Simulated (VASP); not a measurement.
# LuPb2 (I4/mmm) in VASP: single point with PBEsol

Aim: the single point of LuPb2 with PBEsol.

Everything below comes from runs of VASP 6.6.1. Logs are shortened: lines on timing, memory, paths and dates and some standing lists are left out, and cuts for length are marked.

### 1 The cell of the first run

The structure is tetragonal, space group I4/mmm (No. 139). The conventional cell has a = 3.864 Å, b = 3.864 Å, c = 10.905 Å, α = 90.00°, β = 90.00°, γ = 90.00°. Within 4.3 Å of Lu (site symmetry 4/mmm) lie 10 Pb at 3.26 to 3.67 Å and 4 Lu at 3.86 Å. Within 4.3 Å of Pb (site symmetry 4mm) lie 5 Lu at 3.26 to 3.67 Å and 9 Pb at 3.33 to 3.86 Å.

### 2 Single point, PBEsol

File INCAR:

```
PREC = Accurate
ENCUT = 520
EDIFF = 1E-6
ISMEAR = -1
SIGMA = 0.1
LREAL = False
LASPH = True
NELM = 100
ALGO = Normal
ISIF = 2
LWAVE = False
LCHARG = False
GGA = PS
NBANDS = 34
```

File KPOINTS:

```
Automatic mesh
0
Gamma
  12 12 12
```

File POSCAR:

```
LuPb2
1.0
   -1.9319796322      1.9319796322      5.4524569886
    1.9319796322     -1.9319796322      5.4524569886
    1.9319796322      1.9319796322     -5.4524569886
Lu Pb
1 2
Direct
    0.0000000000      0.0000000000      0.0000000000
    0.3369478137      0.3369478137      0.0000000000
    0.6630521863      0.6630521863      0.0000000000
```

Potentials or basis: VASP PAW PBE potentials, release 64 (Lu, Pb_d).

Started as:

```bash
$ cat potpaw_PBE.64/Lu/POTCAR potpaw_PBE.64/Pb_d/POTCAR > POTCAR
$ mpirun -np 1 vasp_std > vasp.out
```

OUTCAR:

```text
PREC = Accurate
   ENCUT = 520
   EDIFF = 1E-6
   ISMEAR = -1
   LREAL = False
   LASPH = True
   NELM = 100
   ISIF = 2
   GGA = PS

 ion  position               nearest neighbor table
   1  0.000  0.000  0.000-   3 3.26   3 3.26   3 3.26   2 3.26   3 3.26   2 3.26   2 3.26   2 3.26
                             2 3.67   3 3.67
   2  0.337  0.337  0.000-   1 3.26   1 3.26   1 3.26   1 3.26   3 3.33   3 3.33   3 3.33   3 3.33
                             3 3.56   1 3.67
   3  0.663  0.663  0.000-   1 3.26   1 3.26   1 3.26   1 3.26   2 3.33   2 3.33   2 3.33   2 3.33
                             2 3.56   1 3.67

  LATTYP: Found a body centered tetragonal cell.
 ALAT       =     3.8639592644
 C/A-ratio  =     2.8222124590

  Lattice vectors:

 A1 = (  -1.9319796322,   1.9319796322,   5.4524569886)
 A2 = (   1.9319796322,  -1.9319796322,   5.4524569886)
 A3 = (   1.9319796322,   1.9319796322,  -5.4524569886)

Analysis of symmetry for initial positions (statically):
=====================================================================
 Subroutine PRICEL returns:
 Original cell was already a primitive cell.

 Routine SETGRP: Setting up the symmetry group for a
 body centered tetragonal supercell.

 Subroutine GETGRP returns: Found 16 space group operations
 (whereof 16 operations were pure point group operations)
 out of a pool of 16 trial point group operations.

The static configuration has the point symmetry D_4h.

Analysis of symmetry for dynamics (positions and initial velocities):
=====================================================================
 Subroutine PRICEL returns:
 Original cell was already a primitive cell.

 Routine SETGRP: Setting up the symmetry group for a
 body centered tetragonal supercell.

 Subroutine GETGRP returns: Found 16 space group operations
 (whereof 16 operations were pure point group operations)
 out of a pool of 16 trial point group operations.

The dynamic configuration has the point symmetry D_4h.

 Subroutine INISYM returns: Found 16 space group operations
 (whereof 16 operations are pure point group operations),
 and found     1 'primitive' translations

----------------------------------------------------------------------------------------

                                     Primitive cell

  volume of cell :      81.4062

  direct lattice vectors                    reciprocal lattice vectors
    -1.931979632  1.931979632  5.452456989     0.000000000  0.258801900  0.091701778
     1.931979632 -1.931979632  5.452456989     0.258801900  0.000000000  0.091701778
     1.931979632  1.931979632 -5.452456989     0.258801900  0.258801900  0.000000000

  length of vectors
     6.098719358  6.098719358  6.098719358     0.274568097  0.274568097  0.366001157

  position of ions in fractional coordinates (direct lattice)
     0.000000000  0.000000000  0.000000000
     0.336947814  0.336947814  0.000000000
     0.663052186  0.663052186  0.000000000

  ion indices of the primitive-cell ions
   primitive index   ion index
                 1           1
                 2           2
                 3           3

----------------------------------------------------------------------------------------

 KPOINTS: Automatic mesh

Automatic generation of k-mesh.
 Grid dimensions read from file:
 generate k-points for:   12   12   12

 Generating k-lattice:

  Cartesian coordinates                     Fractional coordinates (reciprocal lattice)
     0.000000000  0.021566825  0.007641815     0.083333333  0.000000000 -0.000000000
     0.021566825  0.000000000  0.007641815     0.000000000  0.083333333 -0.000000000
     0.021566825  0.021566825  0.000000000     0.000000000  0.000000000  0.083333333

  Length of vectors
     0.022880675  0.022880675  0.030500096

  Shift w.r.t. Gamma in fractional coordinates (k-lattice)
     0.000000000  0.000000000  0.000000000

 Subroutine IBZKPT returns following result:
 ===========================================

 Found    163 irreducible k-points:

 Following reciprocal coordinates:
            Coordinates               Weight
  0.000000  0.000000  0.000000      1.000000
  0.083333  0.000000  0.000000      8.000000
  0.166667  0.000000  0.000000      8.000000
  0.250000  0.000000 -0.000000      8.000000
  0.333333  0.000000 -0.000000      8.000000
  0.416667  0.000000 -0.000000      8.000000
[... 16 lines left out ...]
  0.500000  0.166667  0.000000     16.000000
 -0.416667  0.166667  0.000000     16.000000
 [... further k-points ...]
   k-points           NKPTS =    163   k-points in BZ     NKDIM =    163   number of bands    NBANDS=     34
   number of dos      NEDOS =    301   number of ions     NIONS =      3
   total plane-waves  NPLWV = 110592
   dimension x,y,z NGX =    48 NGY =   48 NGZ =   48
   dimension x,y,z NGXF=    96 NGYF=   96 NGZF=   96
   ions per type =               1   2
   NGX,Y,Z   is equivalent  to a cutoff of  13.08, 13.08, 13.08 a.u.
   NGXF,Y,Z  is equivalent  to a cutoff of  26.17, 26.17, 26.17 a.u.
 SYSTEM =  unknown system
   PREC   = accura    normal or accurate (medium, high low for compatibility)
   ISTART =      0    job   : 0-new  1-cont  2-samecut
   ICHARG =      2    charge: 1-file 2-atom 10-const
   ISPIN  =      1    spin polarized calculation?
   LNONCOLLINEAR =      F non collinear calculations
   LSORBIT =      F    spin-orbit coupling
   LASPH  =      T    aspherical Exc in radial PAW
   ENCUT  =  520.0 eV  38.22 Ry    6.18 a.u.  11.34 11.34 11.34*2*pi/ulx,y,z
   NELM   =    100;   NELMIN=  2; NELMDL= -5     # of ELM steps
   EDIFF  = 0.1E-05   stopping-criterion for ELM
   LREAL  =      F    real-space projection
   EDIFFG = 0.1E-04   stopping-criterion for IOM
   NSW    =      0    number of steps for IOM
   IBRION =     -1    ionic relax: 0-MD 1-quasi-New 2-CG
   NFREE  =      0    steps in history (QN), initial steepest desc. (CG)
   ISIF   =      2    stress and relaxation
   ISYM   =      2    0-nonsym 1-usesym 2-fastsym
   POTIM  = 0.5000    time-step for ionic-motion
   TEBEG  =    0.0;   TEEND  =   0.0 temperature during run
   PSTRESS=    0.0 pullay stress
   NELECT =      53.0000    total number of electrons
   NUPDOWN=      -1.0000    fix difference up-down
   EMIN   =  10.00;   EMAX   =-10.00  energy-range for DOS
   EFERMI =   0.00;   METHOD = LEGACY
   ISMEAR =    -1;   SIGMA  =   0.10  broadening in eV -4-tet -1-fermi 0-gaus
   EFERMI_NEDOS =   21; number of points for ismear=-14 and -15
   IALGO  =     38    algorithm
   IMIX   =      4    mixing-type and parameters
     AMIX     =   0.40;   BMIX     =  1.00
     AMIX_MAG =   1.60;   BMIX_MAG =  1.00
  volume/ion in A,a.u.               =      27.14       183.12
  Fermi-wavevector in a.u.,A,eV,Ry     =   1.418887  2.681307 27.391781  2.013239
  Thomas-Fermi vector in A             =   2.539965
   LORBIT       =      0    0 simple, 1 ext, 2 COOP (PROOUT), +10 PAW based schemes
   GGA     = PS    functional components
   LHFCALC =     F    Hartree Fock is set to
   AEXX    =    0.0000 exact exchange contribution
   IVDW    =     0    specifies the selected vdW correction
   LEPSILON=     F    determine dielectric tensor
   LRPA    =     F    only Hartree local field effects (RPA)
 non-spin polarized calculation
  energy-cutoff  :      520.00
  volume of cell :       81.41
 maximum number of plane-waves:      2212
 NGX is ok and might be reduce to    48
   NGX = 23   NGY = 23   NGZ = 23

 number of electron      52.9999999 magnetization

 Free energy of the ion-electron system (eV)
  ---------------------------------------------------
  ext. energy  EPLUGINS =         0.00000000
  ---------------------------------------------------
  free energy    TOTEN  =       -13.46818555 eV

  energy without entropy =      -13.38150324  energy(sigma->0) =      -13.42484439

 E-fermi :   6.2888     XC(G=0): -10.9737

 val. band max:        6.2692542946   @ k =   0.2500   0.2500  -0.0000
 cond. band min:       6.2888712720   @ k =   0.3333   0.2500   0.0000
 fundamental gap:      0.0196169774
 Fermi energy:         6.2887690955

 k-point     1 :       0.0000    0.0000    0.0000
  band No.  band energies     occupation
      1     -50.3880      2.00000
      2     -21.0829      2.00000
      3     -20.9929      2.00000
      4     -20.9929      2.00000
      5     -10.4322      2.00000
      6     -10.3757      2.00000
[... 26 lines left out ...]
     33      11.8507      0.00000
     34      11.9159      0.00000

 k-point     2 :       0.0833    0.0000    0.0000
  band No.  band energies     occupation
      1     -50.3879      2.00000
      2     -21.0823      2.00000
      3     -20.9990      2.00000
      4     -20.9924      2.00000
      5     -10.4272      2.00000
      6     -10.3801      2.00000
[... 26 lines left out ...]
     33      11.6768      0.00000
     34      11.8404      0.00000

 k-point     3 :       0.1667    0.0000    0.0000
  band No.  band energies     occupation
      1     -50.3875      2.00000
      2     -21.0805      2.00000
      3     -21.0156      2.00000
      4     -20.9909      2.00000
      5     -10.4186      2.00000
      6     -10.3920      2.00000
[... 26 lines left out ...]
     33      11.7844      0.00000
     34      11.9482      0.00000

 k-point     4 :       0.2500    0.0000   -0.0000
  band No.  band energies     occupation
      1     -50.3870      2.00000
      2     -21.0780      2.00000
      3     -21.0381      2.00000
      4     -20.9889      2.00000
      5     -10.4148      2.00000
      6     -10.4084      2.00000
[... 26 lines left out ...]
     33      12.0502      0.00000
     34      12.3354      0.00000

 k-point     5 :       0.3333    0.0000   -0.0000
  band No.  band energies     occupation
      1     -50.3865      2.00000
      2     -21.0755      2.00000
      3     -21.0605      2.00000
      4     -20.9870      2.00000
      5     -10.4259      2.00000
      6     -10.4132      2.00000
[... 621 lines left out ...]
 k-point    22 :       0.4167    0.1667    0.0000
  band No.  band energies     occupation
      1     -50.3857      2.00000
      2     -21.0741      2.00000
      3     -21.0717      2.00000
      4     -21.0073      2.00000
      5     -10.4510      2.00000
      6     -10.4472      2.00000
[... 26 lines left out ...]
     33      11.4108      0.00000
     34      12.5115      0.00000

 k-point    23 :       0.5000    0.1667    0.0000
  band No.  band energies     occupation
      1     -50.3856      2.00000
      2     -21.0799      2.00000
      3     -21.0710      2.00000
      4     -21.0068      2.00000
      5     -10.4609      2.00000
      6     -10.4425      2.00000
[... 26 lines left out ...]
     33      11.2544      0.00000
     34      12.3123      0.00000

 k-point    24 :      -0.4167    0.1667    0.0000
  band No.  band energies     occupation
      1     -50.3857      2.00000
      2     -21.0741      2.00000
      3     -21.0716      2.00000
      4     -21.0074      2.00000
      5     -10.4633      2.00000
      6     -10.4305      2.00000
[... 26 lines left out ...]
     33      11.1000      0.00000
     34      12.2312      0.00000

 [... further k-points ...]
[... 5 lines left out ...]
  --------------------------------------------------------------------------------------
  -------------------------------------------------------------------------------------
  Total        0.0092180      0.0092180     -0.0021922      0.0000000      0.0000000      0.0000000
  in kB        0.1814225      0.1814225     -0.0431461      0.0000000      0.0000000      0.0000000
  external PRESSURE =       0.1065663 kB  Pullay stress =       0.0000000 kB

 VOLUME and BASIS-vectors are now :
 -----------------------------------------------------------------------------
  energy-cutoff  :      520.00
  volume of cell :       81.41
      direct lattice vectors                 reciprocal lattice vectors
    -1.931979632  1.931979632  5.452456989     0.000000000  0.258801900  0.091701778
     1.931979632 -1.931979632  5.452456989     0.258801900  0.000000000  0.091701778
     1.931979632  1.931979632 -5.452456989     0.258801900  0.258801900  0.000000000

 POSITION                                       TOTAL-FORCE (eV/Angst)
 -----------------------------------------------------------------------------------
      0.00000      0.00000      0.00000         0.000000      0.000000      0.000000
      0.00000      0.00000      3.67439        -0.000000     -0.000000     -0.008141
      0.00000      0.00000      7.23053         0.000000      0.000000      0.008141
 -----------------------------------------------------------------------------------
    total drift:                                0.000000      0.000000     -0.000000

  FREE ENERGIE OF THE ION-ELECTRON SYSTEM (eV)
  ---------------------------------------------------
  free  energy   TOTEN  =       -13.4681855457 eV

  energy  without entropy=      -13.3815032433  energy(sigma->0) =      -13.42484439
```

Run time: 12 min. Hardware: 1 thread of AMD EPYC 7R13 (Zen 3), shared host; peak memory 0.61 GiB.

What came out:

```
Free energy   : -13.4682 eV
Pressure      : 0.0 GPa
Largest force : 0.008 eV/Å
```

Forces on the atoms (eV/Å):
```
Lu   0.000  0.000  0.000
Pb   0.000  0.000 -0.008
Pb   0.000  0.000  0.008
```

Levels at points of the mesh, in eV from the Fermi level:
```
           k point  band 24  band 25  band 26  band 27  band 28  band 29
(0.00, 0.00, 0.00)    -3.89    -0.02    -0.02     0.15     2.18     2.98
(0.50, 0.00, 0.00)    -3.83    -3.09     0.04     0.62     1.82     2.86
(0.50, 0.50, 0.00)    -3.44    -3.31    -1.89    -0.79    -0.52     1.81
(0.50, 0.50, 0.50)    -0.26     0.11     0.60     0.60     1.15     1.48
```

Caveat: the PAW data sets were made with another functional, which shifts forces and pressure a little; spin-orbit coupling is left out, which moves the levels of the heavy elements.
